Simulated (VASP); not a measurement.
# YMgAg (P-62m) in VASP: further runs

YMgAg is run at these levels: r2SCAN; tasks: relaxation of the atoms, single point.

Everything below comes from runs of VASP 6.6.1. Logs are shortened: lines on timing, memory, paths and dates and some standing lists are left out, and cuts for length are marked.

### Step 1. The cell of the first run

Symmetry: P-62m, No. 189, hexagonal system. The conventional cell has a = 7.809 Å, b = 7.809 Å, c = 4.165 Å, α = 90.00°, β = 90.00°, γ = 120.00°. Y (site symmetry m2m) has 5 Ag at 3.14 to 3.22 Å and 6 Mg at 3.38 to 3.50 Å and 6 Y at 4.08 to 4.16 Å within 4.2 Å. Within 3.7 Å of Mg (site symmetry m2m) lie 4 Ag at 2.83 to 3.00 Å and 2 Mg at 3.32 Å and 6 Y at 3.38 to 3.50 Å. Ag (site symmetry -6) has 3 Mg at 3.00 Å and 6 Y at 3.14 Å within 4.0 Å. Within 3.7 Å of Ag (site symmetry -62m) lie 6 Mg at 2.83 Å and 3 Y at 3.22 Å.

### Step 2. Relaxation of the atoms, r2SCAN

Contents of POSCAR:

```
YMgAg
1.0
    7.8088767800      0.0000000000      0.0000000000
   -3.9044383900      6.7626856700      0.0000000000
    0.0000000000      0.0000000000      4.1646145700
Y Mg Ag
3 3 3
Direct
    0.5870228300      0.0000000000      0.5000000000
    0.4129771700      0.4129771700      0.5000000000
    0.0000000000      0.5870228300      0.5000000000
    0.2455760200      0.0000000000      0.0000000000
    0.7544239800      0.7544239800      0.0000000000
    0.0000000000      0.2455760200      0.0000000000
    0.3333333300      0.6666666700      0.0000000000
    0.6666666700      0.3333333300      0.0000000000
    0.0000000000      0.0000000000      0.5000000000
```

Contents of INCAR.step1:

```
PREC = Accurate ; ENCUT = 520
ISMEAR = -1 ; SIGMA = 0.1
LREAL = F ; LASPH = T
NELM = 80 ; GGA = PE
ALGO = Normal ; EDIFF = 1E-4
LWAVE = T ; LCHARG = F
KPAR = 4
```

Contents of INCAR.step2:

```
PREC = Accurate ; ENCUT = 520
EDIFF = 1E-6 ; ISMEAR = -1
SIGMA = 0.1 ; LREAL = F
LASPH = T ; NELM = 80
ALGO = Normal ; ISIF = 2
LWAVE = F ; LCHARG = F
METAGGA = R2SCAN ; LMIXTAU = T
IBRION = 2 ; NSW = 50
EDIFFG = -0.01 ; ISTART = 1
KPAR = 4
```

Contents of KPOINTS:

```
Automatic mesh
0
Gamma
  5 5 8
```

Potentials or basis: VASP PAW PBE potentials, release 64 (Y_sv, Mg, Ag).

Run with:

```console
$ cat potpaw_PBE.64/Y_sv/POTCAR potpaw_PBE.64/Mg/POTCAR potpaw_PBE.64/Ag/POTCAR > POTCAR
$ cp INCAR.step1 INCAR
$ mpirun -np 4 vasp_std > vasp.out
$ cp INCAR.step2 INCAR
$ mpirun -np 4 vasp_std > vasp.out
```

OUTCAR:

```text
PREC = Accurate
   ENCUT = 520
   EDIFF = 1E-6
   ISMEAR = -1
   LREAL = F
   LASPH = T
   NELM = 80
   ISIF = 2
   METAGGA = R2SCAN
   IBRION = 2
   NSW = 50
   EDIFFG = -0.01
   ISTART = 1

 ion  position               nearest neighbor table
   1  0.587  0.000  0.500-   8 3.14   8 3.14   7 3.14   7 3.14   9 3.22   4 3.38   4 3.38   5 3.50
                             6 3.50   5 3.50   6 3.50   2 4.08   3 4.08   2 4.08   3 4.08
   2  0.413  0.413  0.500-   8 3.14   8 3.14   7 3.14   7 3.14   9 3.22   5 3.38   5 3.38   6 3.50
                             6 3.50   4 3.50   4 3.50   3 4.08   3 4.08   1 4.08   1 4.08
   3  0.000  0.587  0.500-   7 3.14   7 3.14   8 3.14   8 3.14   9 3.22   6 3.38   6 3.38   5 3.50
                             5 3.50   4 3.50   4 3.50   2 4.08   2 4.08   1 4.08   1 4.08
   4  0.246  0.000  0.000-   9 2.83   9 2.83   7 3.00   8 3.00   5 3.32   6 3.32   1 3.38   1 3.38
                             3 3.50   2 3.50   3 3.50   2 3.50
   5  0.754  0.754  0.000-   9 2.83   9 2.83   7 3.00   8 3.00   4 3.32   6 3.32   2 3.38   2 3.38
                             3 3.50   3 3.50   1 3.50   1 3.50
   6  0.000  0.246  0.000-   9 2.83   9 2.83   8 3.00   7 3.00   4 3.32   5 3.32   3 3.38   3 3.38
                             2 3.50   2 3.50   1 3.50   1 3.50
   7  0.333  0.667  0.000-   4 3.00   6 3.00   5 3.00   3 3.14   3 3.14   1 3.14   1 3.14   2 3.14
                             2 3.14
   8  0.667  0.333  0.000-   6 3.00   4 3.00   5 3.00   1 3.14   1 3.14   3 3.14   3 3.14   2 3.14
                             2 3.14
   9  0.000  0.000  0.500-   4 2.83   4 2.83   6 2.83   5 2.83   5 2.83   6 2.83   1 3.22   2 3.22
                             3 3.22

  LATTYP: Found a hexagonal cell.
 ALAT       =     7.8088767800
 C/A-ratio  =     0.5333180030

  Lattice vectors:

 A1 = (   7.8088767800,   0.0000000000,   0.0000000000)
 A2 = (  -3.9044383900,   6.7626856700,   0.0000000000)
 A3 = (   0.0000000000,   0.0000000000,   4.1646145700)

Analysis of symmetry for initial positions (statically):
=====================================================================
 Subroutine PRICEL returns:
 Original cell was already a primitive cell.

 Routine SETGRP: Setting up the symmetry group for a
 hexagonal supercell.

 Subroutine GETGRP returns: Found 12 space group operations
 (whereof 12 operations were pure point group operations)
 out of a pool of 24 trial point group operations.

The static configuration has the point symmetry D_3h.

Analysis of symmetry for dynamics (positions and initial velocities):
=====================================================================
 Subroutine PRICEL returns:
 Original cell was already a primitive cell.

 Routine SETGRP: Setting up the symmetry group for a
 hexagonal supercell.

 Subroutine GETGRP returns: Found 12 space group operations
 (whereof 12 operations were pure point group operations)
 out of a pool of 24 trial point group operations.

The dynamic configuration has the point symmetry D_3h.

 Subroutine INISYM returns: Found 12 space group operations
 (whereof 12 operations are pure point group operations),
 and found     1 'primitive' translations

----------------------------------------------------------------------------------------

                                     Primitive cell

  volume of cell :     219.9290

  direct lattice vectors                    reciprocal lattice vectors
     7.808876780  0.000000000  0.000000000     0.128059390  0.073935123  0.000000000
    -3.904438390  6.762685670  0.000000000     0.000000000  0.147870247  0.000000000
     0.000000000  0.000000000  4.164614570     0.000000000  0.000000000  0.240118259

  length of vectors
     7.808876780  7.808876783  4.164614570     0.147870247  0.147870247  0.240118259

  position of ions in fractional coordinates (direct lattice)
     0.587022830  0.000000000  0.500000000
     0.412977170  0.412977170  0.500000000
     1.000000000  0.587022830  0.500000000
     0.245576020  0.000000000  0.000000000
     0.754423980  0.754423980  0.000000000
     1.000000000  0.245576020  0.000000000
     0.333333330  0.666666670  0.000000000
     0.666666670  0.333333330  0.000000000
     0.000000000  0.000000000  0.500000000

  ion indices of the primitive-cell ions
   primitive index   ion index
                 1           1
                 2           2
                 3           3
                 4           4
                 5           5
                 6           6
                 7           7
                 8           8
                 9           9

----------------------------------------------------------------------------------------

 KPOINTS: Automatic mesh

Automatic generation of k-mesh.
 Grid dimensions read from file:
 generate k-points for:    5    5    8

 Generating k-lattice:

  Cartesian coordinates                     Fractional coordinates (reciprocal lattice)
     0.025611878  0.014787025  0.000000000     0.200000000 -0.000000000  0.000000000
     0.000000000  0.029574049  0.000000000     0.000000000  0.200000000  0.000000000
     0.000000000  0.000000000  0.030014782     0.000000000  0.000000000  0.125000000

  Length of vectors
     0.029574049  0.029574049  0.030014782

  Shift w.r.t. Gamma in fractional coordinates (k-lattice)
     0.000000000  0.000000000  0.000000000

 Subroutine IBZKPT returns following result:
 ===========================================

 Found     25 irreducible k-points:

 Following reciprocal coordinates:
            Coordinates               Weight
  0.000000  0.000000  0.000000      1.000000
  0.200000  0.000000  0.000000      6.000000
  0.400000  0.000000  0.000000      6.000000
  0.200000  0.200000  0.000000      6.000000
  0.400000  0.200000  0.000000      6.000000
  0.000000  0.000000  0.125000      2.000000
[... 16 lines left out ...]
  0.400000  0.000000  0.500000      6.000000
  0.200000  0.200000  0.500000      6.000000
   k-points           NKPTS =     25   k-points in BZ     NKDIM =     25   number of bands    NBANDS=     43
   number of dos      NEDOS =    301   number of ions     NIONS =      9
   total plane-waves  NPLWV = 115200
   dimension x,y,z NGX =    60 NGY =   60 NGZ =   32
   dimension x,y,z NGXF=   120 NGYF=  120 NGZF=   64
   ions per type =               3   3   3
   NGX,Y,Z   is equivalent  to a cutoff of  12.77, 12.77, 12.77 a.u.
   NGXF,Y,Z  is equivalent  to a cutoff of  25.55, 25.55, 25.55 a.u.
 SYSTEM =  unknown system
   PREC   = accura    normal or accurate (medium, high low for compatibility)
   ISTART =      1    job   : 0-new  1-cont  2-samecut
   ICHARG =      0    charge: 1-file 2-atom 10-const
   ISPIN  =      1    spin polarized calculation?
   LNONCOLLINEAR =      F non collinear calculations
   LSORBIT =      F    spin-orbit coupling
   LASPH  =      T    aspherical Exc in radial PAW
   ENCUT  =  520.0 eV  38.22 Ry    6.18 a.u.  14.52 14.52  7.74*2*pi/ulx,y,z
   NELM   =     80;   NELMIN=  2; NELMDL=  0     # of ELM steps
   EDIFF  = 0.1E-05   stopping-criterion for ELM
   LREAL  =      F    real-space projection
   EDIFFG = -.1E-01   stopping-criterion for IOM
   NSW    =     50    number of steps for IOM
   IBRION =      2    ionic relax: 0-MD 1-quasi-New 2-CG
   NFREE  =      1    steps in history (QN), initial steepest desc. (CG)
   ISIF   =      2    stress and relaxation
   ISYM   =      2    0-nonsym 1-usesym 2-fastsym
   POTIM  = 0.5000    time-step for ionic-motion
   TEBEG  =    0.0;   TEEND  =   0.0 temperature during run
   PSTRESS=    0.0 pullay stress
   NELECT =      72.0000    total number of electrons
   NUPDOWN=      -1.0000    fix difference up-down
   EMIN   =  10.00;   EMAX   =-10.00  energy-range for DOS
   EFERMI =   0.00;   METHOD = LEGACY
   ISMEAR =    -1;   SIGMA  =   0.10  broadening in eV -4-tet -1-fermi 0-gaus
   EFERMI_NEDOS =   21; number of points for ismear=-14 and -15
   IALGO  =     38    algorithm
   IMIX   =      4    mixing-type and parameters
     AMIX     =   0.40;   BMIX     =  1.00
     AMIX_MAG =   1.60;   BMIX_MAG =  1.00
  volume/ion in A,a.u.               =      24.44       164.91
  Fermi-wavevector in a.u.,A,eV,Ry     =   1.128301  2.132179 17.321062  1.273062
  Thomas-Fermi vector in A             =   2.264990
   LORBIT       =      0    0 simple, 1 ext, 2 COOP (PROOUT), +10 PAW based schemes
   METAGGA = R2SCAN    functional components
   LHFCALC =     F    Hartree Fock is set to
   AEXX    =    0.0000 exact exchange contribution
   IVDW    =     0    specifies the selected vdW correction
   LEPSILON=     F    determine dielectric tensor
   LRPA    =     F    only Hartree local field effects (RPA)
 conjugate gradient relaxation of ions
 non-spin polarized calculation
  energy-cutoff  :      520.00
  volume of cell :      219.93
 maximum number of plane-waves:      5973
 NGX is ok and might be reduce to    60
   NGX = 29   NGY = 29   NGZ = 15

--------------------------------------- Ionic step        1  -------------------------------------------

 number of electron      72.0000007 magnetization

 Free energy of the ion-electron system (eV)
  ---------------------------------------------------
  ext. energy  EPLUGINS =         0.00000000
  ---------------------------------------------------
  free energy    TOTEN  =      -140.14518667 eV

  energy without entropy =     -139.91423386  energy(sigma->0) =     -140.02971026

------------------------ aborting loop because EDIFF is reached ----------------------------------------

  FORCE on cell =-STRESS in cart. coord.  units (eV):
  Direction    XX          YY          ZZ          XY          YZ          ZX
  --------------------------------------------------------------------------------------
  -------------------------------------------------------------------------------------
  Total       -3.2525130     -3.2525130     -3.2733296      0.0000000      0.0000000      0.0000000
  in kB      -23.6944723    -23.6944723    -23.8461208      0.0000000      0.0000000      0.0000000
  external PRESSURE =     -23.7450218 kB  Pullay stress =       0.0000000 kB
[... 71 lines left out ...]
  energy  without entropy=     -139.9143231653  energy(sigma->0) =     -140.02978278

--------------------------------------- Ionic step        3  -------------------------------------------

 number of electron      72.0000007 magnetization

 Free energy of the ion-electron system (eV)
  ---------------------------------------------------
  ext. energy  EPLUGINS =         0.00000000
  ---------------------------------------------------
  free energy    TOTEN  =      -140.14530583 eV

  energy without entropy =     -139.91447058  energy(sigma->0) =     -140.02988821

 E-fermi :   4.1612     XC(G=0): -10.4601

 val. band max:        4.1316602095   @ k =   0.2000   0.0000   0.2500
 cond. band min:       4.1672223303   @ k =   0.0000   0.0000   0.5000
 fundamental gap:      0.0355621208
 Fermi energy:         4.1612370786

 k-point     1 :       0.0000    0.0000    0.0000
  band No.  band energies     occupation
      1     -40.6188      2.00000
      2     -40.6123      2.00000
      3     -40.6123      2.00000
      4     -19.9593      2.00000
      5     -19.9453      2.00000
      6     -19.9453      2.00000
[... 1093 lines left out ...]
     42       5.8218      0.00000
     43       5.8458      0.00000

 [... further k-points ...]

------------------------ aborting loop because EDIFF is reached ----------------------------------------

  FORCE on cell =-STRESS in cart. coord.  units (eV):
  Direction    XX          YY          ZZ          XY          YZ          ZX
  --------------------------------------------------------------------------------------
  -------------------------------------------------------------------------------------
  Total       -3.2498689     -3.2498689     -3.2671995     -0.0000000      0.0000000      0.0000000
  in kB      -23.6752097    -23.6752098    -23.8014630     -0.0000000      0.0000000      0.0000000
  external PRESSURE =     -23.7172942 kB  Pullay stress =       0.0000000 kB
[... 24 lines left out ...]
  FREE ENERGIE OF THE ION-ELECTRON SYSTEM (eV)
  ---------------------------------------------------
  free  energy   TOTEN  =      -140.1453058307 eV

  energy  without entropy=     -139.9144705844  energy(sigma->0) =     -140.02988821

 reached required accuracy - stopping structural energy minimisation
```

It took 3.8 min on 4 MPI ranks of Intel Xeon 6975P-C (Granite Rapids), shared host; peak memory 0.53 GiB.

Results:

```yaml
Free_energy: -140.1453 eV
Energy_gained_by_relaxing: 0.0 meV/atom
Ionic_steps: 3
Pressure_after_relaxing: -2.4 GPa
Largest_force_after_relaxing: 0.004 eV/Å
Band_gap_on_the_k_mesh: zero (bands 36 and 37 overlap by 1.21 eV)
```

Forces on the atoms (eV/Å):
```
Y   -0.004  0.000  0.000
Y    0.002  0.003  0.000
Y    0.002 -0.003  0.000
Mg  -0.001  0.000  0.000
Mg   0.001  0.001  0.000
Mg   0.001 -0.001  0.000
Ag   0.000  0.000  0.000
Ag   0.000  0.000  0.000
Ag   0.000  0.000  0.000
```

The path:
| step | energy change (eV) | largest force (eV/Å) | pressure (GPa) |
| --- | --- | --- | --- |
| 1 | 0.0000 | 0.0201 | -2.37 |
| 2 | -0.0001 | 0.0149 | -2.37 |
| 3 | -0.0001 | 0.0040 | -2.37 |

Final structure:
```
Y Mg Ag
1.0
     7.80888    0.00000    0.00000
    -3.90444    6.76269    0.00000
     0.00000    0.00000    4.16461
Y Mg Ag
3 3 3
Cartesian
  4.5849 0.0000 2.0823
  1.6120 2.7920 2.0823
  -2.2925 3.9707 2.0823
  1.9141 0.0000 0.0000
  2.9474 5.1050 0.0000
  -0.9571 1.6577 0.0000
  0.0000 4.5085 0.0000
  3.9044 2.2542 0.0000
  0.0000 0.0000 2.0823
```

Caveat: the PAW data sets were made with another functional, which shifts forces and pressure a little.

[end of part 1 of 2]

The gap in the log of VASP goes by the Fermi energy; the results here count the filled bands.